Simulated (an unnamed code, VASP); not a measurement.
# MoSe2 in two plane-wave programs, part 2 of 3

Wanted: the spread between two codes on one cell, functional and k mesh. The structure shown comes from an earlier run, which isn't shown and may have moved the atoms alone.

VASP 6.6.1 and the unnamed code.

So far: The starting structure; the unnamed code: elastic constants, LDA, pair 1.

### Step 3. VASP: elastic constants, LDA, pair 1

Level of this step: LDA, no spin polarisation; plane waves and PAW (Mo_sv, Se) (VASP).

The same cell, functional (in two slightly different forms), mesh and smearing now go to VASP, with its own data sets.

Lines of VASP's logs that name or quote its potential files are left out.

File INCAR:

```
SYSTEM = MoSe2
PREC = Accurate
ENCUT = 500
EDIFF = 1E-08
NELM = 120
ISMEAR = 0
SIGMA = 0.02
LREAL = .FALSE.
ALGO = Normal
GGA = CA
NBANDS = 32
LASPH = .TRUE.
LORBIT = 11
LWAVE = .FALSE.
LCHARG = .FALSE.
ISIF = 3
IBRION = 6
NFREE = 2
POTIM = 0.015
NSW = 1
GGA_COMPAT = .FALSE.
EFERMI = MIDGAP
KPAR = 2
```

File POSCAR:

```
MoSe2
1.0
    3.2375231652      0.0000000000      0.0000000000
   -1.6187615826      2.8037773064      0.0000000000
    0.0000000000      0.0000000000     13.6435332692
Mo Se
2 4
Direct
    0.3333333333      0.6666666667      0.2500000000
    0.6666666667      0.3333333333      0.7500000000
    0.3333333333      0.6666666667      0.6266305968
    0.6666666667      0.3333333333      0.1266305968
    0.3333333333      0.6666666667      0.8733694032
    0.6666666667      0.3333333333      0.3733694032
```

File KPOINTS:

```
Automatic mesh
0
Gamma
2 2 2
0 0 0
```

Potentials, in the order of the species: Mo_sv and Se (LDA family, release 64).

Started as:

```console
> mpirun -np 2 vasp_std
```

Numbers of over 12 decimals in the logs are rounded to 6 here.

The program printed:

```text
[banner, memory and clock lines left out]
running    2 mpi-ranks, on    1 nodes
 distrk:  each k-point on    1 cores,    2 groups
 distr:  one band on    1 cores,    1 groups

 POSCAR found type information on POSCAR MoSe
 POSCAR found :  2 types and       6 ions
 LDA part: xc-table for (Slater(with rela. corr.)+CA(PZ))
 , standard interpolation
 POSCAR, INCAR and KPOINTS ok, starting setup
 FFT: planning ... GRIDC
 FFT: planning ... GRID_SOFT
 FFT: planning ... GRID
 WAVECAR not read
 entering main loop
       N       E                     dE             d eps       ncg     rms          rms(c)
DAV:   1     0.464084443938E+03    0.46408E+03   -0.28315E+04   288   0.147E+03
DAV:   2    -0.160565397715E+02   -0.48014E+03   -0.46628E+03   312   0.382E+02
DAV:   3    -0.450092527241E+02   -0.28953E+02   -0.28746E+02   352   0.775E+01
DAV:   4    -0.454469367047E+02   -0.43768E+00   -0.43689E+00   304   0.980E+00
DAV:   5    -0.454582433984E+02   -0.11307E-01   -0.11302E-01   368   0.127E+00    0.266E+01
DAV:   6    -0.440910587767E+02    0.13672E+01   -0.11608E+01   304   0.195E+01    0.723E+00
DAV:   7    -0.437703183592E+02    0.32074E+00   -0.80379E+00   320   0.130E+01    0.686E+00
DAV:   8    -0.434781170098E+02    0.29220E+00   -0.12574E+00   360   0.604E+00    0.132E+00
DAV:   9    -0.434769740935E+02    0.11429E-02   -0.69055E-02   312   0.125E+00    0.625E-01
DAV:  10    -0.434744409830E+02    0.25331E-02   -0.17666E-02   352   0.793E-01    0.935E-02
DAV:  11    -0.434744035742E+02    0.37409E-04   -0.58720E-04   320   0.141E-01    0.326E-02
DAV:  12    -0.434743925525E+02    0.11022E-04   -0.60423E-05   344   0.446E-02    0.123E-02
DAV:  13    -0.434743932417E+02   -0.68920E-06   -0.15364E-05   304   0.197E-02    0.845E-03
DAV:  14    -0.434743930764E+02    0.16532E-06   -0.16391E-06   320   0.704E-03    0.254E-03
DAV:  15    -0.434743931121E+02   -0.35729E-07   -0.46273E-07   328   0.302E-03    0.150E-03
DAV:  16    -0.434743930917E+02    0.20441E-07   -0.96457E-08   304   0.173E-03    0.292E-04
DAV:  17    -0.434743930914E+02    0.25102E-09   -0.47499E-09   208   0.329E-04
   1 F= -.43474393E+02 E0= -.43474393E+02  d E =0.000000E+00
[... from here on, the cycles between the ionic steps are left out ...]
   2 F= -.43461217E+02 E0= -.43461217E+02  d E =0.000000E+00
   3 F= -.43448120E+02 E0= -.43448120E+02  d E =0.000000E+00
  14 F= -.43471531E+02 E0= -.43471531E+02  d E =0.000000E+00
  15 F= -.43471531E+02 E0= -.43471531E+02  d E =0.000000E+00
  16 F= -.43470891E+02 E0= -.43470891E+02  d E =0.000000E+00
  17 F= -.43470891E+02 E0= -.43470891E+02  d E =0.000000E+00
  18 F= -.43473189E+02 E0= -.43473189E+02  d E =0.000000E+00
  19 F= -.43473189E+02 E0= -.43473189E+02  d E =0.000000E+00
  20 F= -.43471380E+02 E0= -.43471380E+02  d E =0.000000E+00
 Finite differences progress:
  Degree of freedom:  10/ 10
  Displacement:        1/  2
  Total:              19/ 20
 bond charge predicted
       N       E                     dE             d eps       ncg     rms          rms(c)
DAV:   1    -0.434716600623E+02   -0.27959E-03   -0.82265E-01   256   0.296E+00    0.510E-01
DAV:   2    -0.434738788420E+02   -0.22188E-02   -0.31467E-02   320   0.625E-01    0.234E-01
DAV:   3    -0.434737889565E+02    0.89886E-04   -0.13877E-03   296   0.204E-01    0.150E-01
DAV:   4    -0.434737613251E+02    0.27631E-04   -0.29001E-04   304   0.100E-01    0.311E-02
DAV:   5    -0.434737555825E+02    0.57426E-05   -0.91279E-05   336   0.442E-02    0.169E-02
DAV:   6    -0.434737532384E+02    0.23441E-05   -0.18019E-05   344   0.214E-02    0.593E-03
DAV:   7    -0.434737529801E+02    0.25824E-06   -0.13876E-06   280   0.622E-03    0.311E-03
DAV:   8    -0.434737529173E+02    0.62842E-07   -0.42136E-07   352   0.373E-03    0.774E-04
DAV:   9    -0.434737529036E+02    0.13647E-07   -0.89702E-08   280   0.180E-03    0.401E-04
DAV:  10    -0.434737528973E+02    0.63301E-08   -0.17637E-08   272   0.917E-04
  21 F= -.43473753E+02 E0= -.43473753E+02  d E =0.000000E+00
 Finite differences progress:
  Degree of freedom:  10/ 10
  Displacement:        2/  2
  Total:              20/ 20
```

Parts of OUTCAR (step 3):

```text
ion  position               nearest neighbor table
   1  0.333  0.667  0.250-   4 2.52   6 2.52   4 2.52   6 2.52   4 2.52   6 2.52
   2  0.667  0.333  0.750-   3 2.52   5 2.52   3 2.52   5 2.52   3 2.52   5 2.52
   3  0.333  0.667  0.627-   2 2.52   2 2.52   2 2.52
   4  0.667  0.333  0.127-   1 2.52   1 2.52   1 2.52
   5  0.333  0.667  0.873-   2 2.52   2 2.52   2 2.52
   6  0.667  0.333  0.373-   1 2.52   1 2.52   1 2.52

  LATTYP: Found a hexagonal cell.
 ALAT       =     3.2375231652
 C/A-ratio  =     4.2141886167

 Subroutine GETGRP returns: Found 24 space group operations
 (whereof 12 operations were pure point group operations)

The static configuration has the point symmetry D_3d.
 The point group associated with its full space group is D_6h.

 Found      4 irreducible k-points:

   k-points           NKPTS =      4   k-points in BZ     NKDIM =      4   number of bands    NBANDS=     32

   dimension x,y,z NGX =    24 NGY =   24 NGZ =  100
   dimension x,y,z NGXF=    48 NGYF=   48 NGZF=  200

   ENCUT  =  500.0 eV  36.75 Ry    6.06 a.u.   5.90  5.90 24.88*2*pi/ulx,y,z

   NELECT =      52.0000    total number of electrons

 k-points in reciprocal lattice and weights: Automatic mesh
   0.00000000  0.00000000  0.00000000       0.125
   0.50000000  0.00000000  0.00000000       0.375
   0.00000000  0.00000000  0.50000000       0.125
   0.50000000  0.00000000  0.50000000       0.375

 average (electrostatic) potential at core
       1 -75.6290       2 -75.6204       3 -58.3226       4 -58.3288       5 -58.3160
       6 -58.3306

 E-fermi :   6.8604

 k-point     1 :       0.0000    0.0000    0.0000
  band No.  band energies     occupation
    ...
     22       4.8243      2.00000
     23       4.8538      2.00000
     24       4.8538      2.00000
     25       4.9525      2.00000
     26       5.9369      2.00000
     27       8.8224      0.00000
     28       8.8224      0.00000
     29       8.8576      0.00000
     30       8.8576      0.00000
     31       8.9575      0.00000
    ...

 k-point     2 :       0.5000    0.0000    0.0000
  band No.  band energies     occupation
    ...
     22       3.8279      2.00000
     23       4.9768      2.00000
     24       5.0037      2.00000
     25       5.2140      2.00000
     26       5.3519      2.00000
     27       7.7839      0.00000
     28       7.8152      0.00000
     29       8.1165      0.00000
     30       8.4072      0.00000
     31       8.9698      0.00000
    ...

 k-point     3 :       0.0000    0.0000    0.5000
  band No.  band energies     occupation
    ...
     22       4.8101      2.00000
     23       4.8512      2.00000
     24       4.8512      2.00000
     25       5.6897      2.00000
     26       5.7107      2.00000
     27       8.8292      0.00000
     28       8.8292      0.00000
     29       8.8391      0.00000
     30       8.8391      0.00000
     31       9.0104      0.00000
    ...

  Total        0.2245187      0.2245187      0.1110810      0.0000000      0.0000000     -0.0000000
  in kB        2.9045564      2.9045564      1.4370339      0.0000000      0.0000000     -0.0000000
  external PRESSURE =       2.4153822 kB  Pullay stress =       0.0000000 kB

  energy-cutoff  :      500.00
  volume of cell :      123.85
      direct lattice vectors                 reciprocal lattice vectors
     3.237523165  0.000000000  0.000000000     0.308878099  0.178330853  0.000000000
    -1.618761583  2.803777306  0.000000000     0.000000000  0.356661707  0.000000000
     0.000000000  0.000000000 13.643533269     0.000000000  0.000000000  0.073294797

 POSITION                                       TOTAL-FORCE (eV/Angst)
 -----------------------------------------------------------------------------------
     -0.00000      1.86918      3.41088         0.000000      0.000000      0.001580
      1.61876      0.93459     10.23265        -0.000000     -0.000000     -0.226229
     -0.00000      1.86918      8.53446         0.000000     -0.000000      0.160878
      1.61876      0.93459      1.72769        -0.000000      0.000000     -0.078769
     -0.00000      1.86918     11.91584        -0.000000      0.000000      0.066850
      1.61876      0.93459      5.09408        -0.000000      0.000000      0.075690
 -----------------------------------------------------------------------------------
    total drift:                               -0.000000     -0.000000      0.000080

  FREE ENERGIE OF THE ION-ELECTRON SYSTEM (eV)
  ---------------------------------------------------
[...]
--------------------------------------------------------------------------------

 Eigenvectors and eigenvalues of the dynamical matrix
 ----------------------------------------------------

   1 f  =   11.331666 THz    71.198955 2PiTHz  377.983677 cm-1    46.863982 meV
             X         Y         Z           dx          dy          dz
     -0.000000  1.869185  3.410883     0.000000    0.000000   -0.558956
      1.618762  0.934592 10.232650    -0.000000   -0.000000    0.558956
     -0.000000  1.869185  8.549455     0.000000    0.000000   -0.306242
      1.618762  0.934592  1.727689    -0.000000   -0.000000    0.306242
     -0.000000  1.869185 11.915845     0.000000    0.000000   -0.306242
      1.618762  0.934592  5.094078    -0.000000   -0.000000    0.306242

   2 f  =   11.203862 THz    70.395943 2PiTHz  373.720617 cm-1    46.335430 meV
             X         Y         Z           dx          dy          dz
     -0.000000  1.869185  3.410883    -0.000000   -0.000000    0.557708
      1.618762  0.934592 10.232650    -0.000000   -0.000000    0.557708
     -0.000000  1.869185  8.549455     0.000000    0.000000   -0.307377
      1.618762  0.934592  1.727689     0.000000    0.000000   -0.307377
     -0.000000  1.869185 11.915845     0.000000    0.000000   -0.307377
      1.618762  0.934592  5.094078     0.000000    0.000000   -0.307377

   3 f  =   10.212710 THz    64.168349 2PiTHz  340.659333 cm-1    42.236355 meV
             X         Y         Z           dx          dy          dz
     -0.000000  1.869185  3.410883     0.557733    0.000007    0.000000
      1.618762  0.934592 10.232650     0.557733    0.000007   -0.000000
     -0.000000  1.869185  8.549455    -0.307355   -0.000004    0.000000
      1.618762  0.934592  1.727689    -0.307355   -0.000004    0.000000
     -0.000000  1.869185 11.915845    -0.307355   -0.000004   -0.000000
      1.618762  0.934592  5.094078    -0.307355   -0.000004   -0.000000

   4 f  =   10.212710 THz    64.168349 2PiTHz  340.659333 cm-1    42.236355 meV
             X         Y         Z           dx          dy          dz
     -0.000000  1.869185  3.410883     0.000007   -0.557733   -0.000000
      1.618762  0.934592 10.232650     0.000007   -0.557733    0.000000
     -0.000000  1.869185  8.549455    -0.000004    0.307355    0.000000
      1.618762  0.934592  1.727689    -0.000004    0.307355   -0.000000
     -0.000000  1.869185 11.915845    -0.000004    0.307355    0.000000
      1.618762  0.934592  5.094078    -0.000004    0.307355    0.000000

   5 f  =   10.192085 THz    64.038761 2PiTHz  339.971375 cm-1    42.151059 meV
             X         Y         Z           dx          dy          dz
     -0.000000  1.869185  3.410883    -0.557437   -0.000025   -0.000000
      1.618762  0.934592 10.232650     0.557437    0.000025    0.000000
     -0.000000  1.869185  8.549455    -0.307623   -0.000014    0.000000
      1.618762  0.934592  1.727689     0.307623    0.000014   -0.000000
     -0.000000  1.869185 11.915845    -0.307623   -0.000014   -0.000000
      1.618762  0.934592  5.094078     0.307623    0.000014    0.000000

   6 f  =   10.192085 THz    64.038761 2PiTHz  339.971375 cm-1    42.151059 meV
             X         Y         Z           dx          dy          dz
     -0.000000  1.869185  3.410883    -0.000025    0.557437    0.000000
      1.618762  0.934592 10.232650     0.000025   -0.557437    0.000000
     -0.000000  1.869185  8.549455    -0.000014    0.307623    0.000000
      1.618762  0.934592  1.727689     0.000014   -0.307623   -0.000000
     -0.000000  1.869185 11.915845    -0.000014    0.307623    0.000000
      1.618762  0.934592  5.094078     0.000014   -0.307623   -0.000000

   7 f  =    7.247473 THz    45.537216 2PiTHz  241.749679 cm-1    29.973127 meV
             X         Y         Z           dx          dy          dz
     -0.000000  1.869185  3.410883     0.000000    0.000000   -0.000000
      1.618762  0.934592 10.232650     0.000000   -0.000000    0.000000
     -0.000000  1.869185  8.549455    -0.000000    0.000000   -0.500000
      1.618762  0.934592  1.727689    -0.000000   -0.000000   -0.500000
     -0.000000  1.869185 11.915845     0.000000   -0.000000    0.500000
      1.618762  0.934592  5.094078     0.000000    0.000000    0.500000

   8 f  =    7.235654 THz    45.462956 2PiTHz  241.355444 cm-1    29.924248 meV
             X         Y         Z           dx          dy          dz
     -0.000000  1.869185  3.410883     0.000000    0.000000   -0.000000
      1.618762  0.934592 10.232650    -0.000000    0.000000    0.000000
     -0.000000  1.869185  8.549455     0.000000   -0.000000    0.500000
      1.618762  0.934592  1.727689    -0.000000   -0.000000   -0.500000
     -0.000000  1.869185 11.915845    -0.000000    0.000000   -0.500000
      1.618762  0.934592  5.094078     0.000000    0.000000    0.500000

   9 f  =    5.191133 THz    32.616853 2PiTHz  173.157571 cm-1    21.468793 meV
             X         Y         Z           dx          dy          dz
     -0.000000  1.869185  3.410883     0.000000   -0.000000    0.000000
      1.618762  0.934592 10.232650     0.000000   -0.000000    0.000000
     -0.000000  1.869185  8.549455     0.500000    0.000154   -0.000000
      1.618762  0.934592  1.727689     0.500000    0.000154    0.000000
     -0.000000  1.869185 11.915845    -0.500000   -0.000154    0.000000
      1.618762  0.934592  5.094078    -0.500000   -0.000154    0.000000

  10 f  =    5.191133 THz    32.616853 2PiTHz  173.157571 cm-1    21.468793 meV
             X         Y         Z           dx          dy          dz
     -0.000000  1.869185  3.410883     0.000000   -0.000000    0.000000
      1.618762  0.934592 10.232650    -0.000000    0.000000    0.000000
     -0.000000  1.869185  8.549455     0.000154   -0.500000    0.000000
      1.618762  0.934592  1.727689     0.000154   -0.500000    0.000000
     -0.000000  1.869185 11.915845    -0.000154    0.500000    0.000000
      1.618762  0.934592  5.094078    -0.000154    0.500000   -0.000000

  11 f  =    5.162921 THz    32.439587 2PiTHz  172.216493 cm-1    21.352114 meV
             X         Y         Z           dx          dy          dz
     -0.000000  1.869185  3.410883    -0.000000    0.000000    0.000000
      1.618762  0.934592 10.232650    -0.000000    0.000000    0.000000
     -0.000000  1.869185  8.549455    -0.500000   -0.000006    0.000000
      1.618762  0.934592  1.727689     0.500000    0.000006    0.000000
     -0.000000  1.869185 11.915845     0.500000    0.000006   -0.000000
      1.618762  0.934592  5.094078    -0.500000   -0.000006    0.000000

  12 f  =    5.162921 THz    32.439587 2PiTHz  172.216493 cm-1    21.352114 meV
             X         Y         Z           dx          dy          dz
     -0.000000  1.869185  3.410883    -0.000000    0.000000    0.000000
      1.618762  0.934592 10.232650     0.000000   -0.000000   -0.000000
     -0.000000  1.869185  8.549455    -0.000006    0.500000   -0.000000
      1.618762  0.934592  1.727689     0.000006   -0.500000    0.000000
     -0.000000  1.869185 11.915845     0.000006   -0.500000   -0.000000
      1.618762  0.934592  5.094078    -0.000006    0.500000   -0.000000

  13 f  =    0.920024 THz     5.780681 2PiTHz   30.688697 cm-1     3.804912 meV
             X         Y         Z           dx          dy          dz
     -0.000000  1.869185  3.410883    -0.000000   -0.000000    0.433091
      1.618762  0.934592 10.232650     0.000000   -0.000000   -0.433091
     -0.000000  1.869185  8.549455     0.000000   -0.000000   -0.395242
      1.618762  0.934592  1.727689    -0.000000   -0.000000    0.395242
     -0.000000  1.869185 11.915845     0.000000   -0.000000   -0.395242
      1.618762  0.934592  5.094078    -0.000000   -0.000000    0.395242
    [... 43 further lines ...]
     -0.000000  1.869185 11.915845    -0.235686   -0.316204   -0.000000
      1.618762  0.934592  5.094078    -0.235686   -0.316204   -0.000000

 ELASTIC MODULI CONTR FROM IONIC RELAXATION (kBar)
 Direction    XX          YY          ZZ          XY          YZ          ZX
 --------------------------------------------------------------------------------
 XX        -403.3837   -228.1864   -860.4703     -0.0000      0.0000     -0.0000
 YY        -228.1864   -403.3837   -860.4703      0.0000     -0.0000     -0.0000
 ZZ        -860.4703   -860.4703  -2344.6616      0.0000     -0.0000     -0.0000
 XY          -0.0000      0.0000      0.0000    -87.5986      0.0000      0.0000
 YZ           0.0000     -0.0000     -0.0000      0.0000  -1189.0797     -0.0000
 ZX          -0.0000     -0.0000     -0.0000     -0.0000     -0.0000  -1189.0797
 --------------------------------------------------------------------------------

 TOTAL ELASTIC MODULI (kBar)
 Direction    XX          YY          ZZ          XY          YZ          ZX
 --------------------------------------------------------------------------------
 XX        1860.5524    396.5751     34.0268     -0.0000      0.0000     -0.0000
 YY         396.5751   1860.5524     34.0268      0.0000     -0.0000     -0.0000
 ZZ          34.0268     34.0268    279.3455      0.0000     -0.0000     -0.0000
 XY          -0.0000      0.0000      0.0000    731.9886      0.0000      0.0000
 YZ           0.0000     -0.0000     -0.0000      0.0000    118.0895     -0.0000
 ZX          -0.0000     -0.0000     -0.0000     -0.0000     -0.0000    118.0895
 --------------------------------------------------------------------------------

 total charge
# of ion       s       p       d       tot
------------------------------------------
    1        2.228   6.215   4.038  12.481
    2        2.228   6.215   4.038  12.481
    3        1.467   2.360   0.065   3.892
    4        1.467   2.360   0.065   3.892
    5        1.467   2.360   0.065   3.892
    6        1.467   2.360   0.065   3.892
--------------------------------------------------
tot         10.325  21.871   8.333  40.529

[... 1 further part left out ...]
```

This run has no spin polarisation, so a moment on Mo, if there is one, isn't seen.

Levels, forces or a CONTCAR printed for this step are those of its last displaced cell, not of the structure at rest.

### Step 4. Differences

Known differences besides the potentials themselves: the two LDA forms differ slightly; the data sets hold 92 valence electrons in the unnamed code (on its default PAW (the set named soft_2) files) and 52 in VASP; the cutoff is 420 eV in the unnamed code and 500 eV in VASP; VASP's log shows a relativistic correction to its local exchange, the unnamed code's none; VASP takes each elastic constant from one size of strain, the unnamed code from those that its log lists. Total energies have different zeros and are not compared.

Compared:

```
 quantity  unnamed  VASP  difference
C11 (GPa)   185.4  186.1     -0.34 %
C22 (GPa)   185.4  186.1     -0.34 %
C33 (GPa)    27.2   27.9     -2.43 %
C12 (GPa)    38.8   39.7     -2.09 %
C13 (GPa)     3.3    3.4     -2.68 %
C23 (GPa)     3.3    3.4     -2.68 %
C44 (GPa)    11.8   11.8     -0.23 %
C55 (GPa)    11.8   11.8     -0.23 %
C66 (GPa)    73.3   73.2     +0.13 %
```

(Part 2 of 3 ends here.)

[Lines on the potential files, build, host, timing and source positions are cut from VASP's logs without a mark.]

[Logs are printed without paths, hosts, clocks, repeated set-up lines and the standing remarks that a program may print on its own settings, such as how far it seeks lower states.]

[Hosts, paths, dates, database ids (printed as entryN), source tags and the programs' standing remarks are cut or masked in the printed files.]

[VASP runs that did not converge can be left out without a line of their own.]
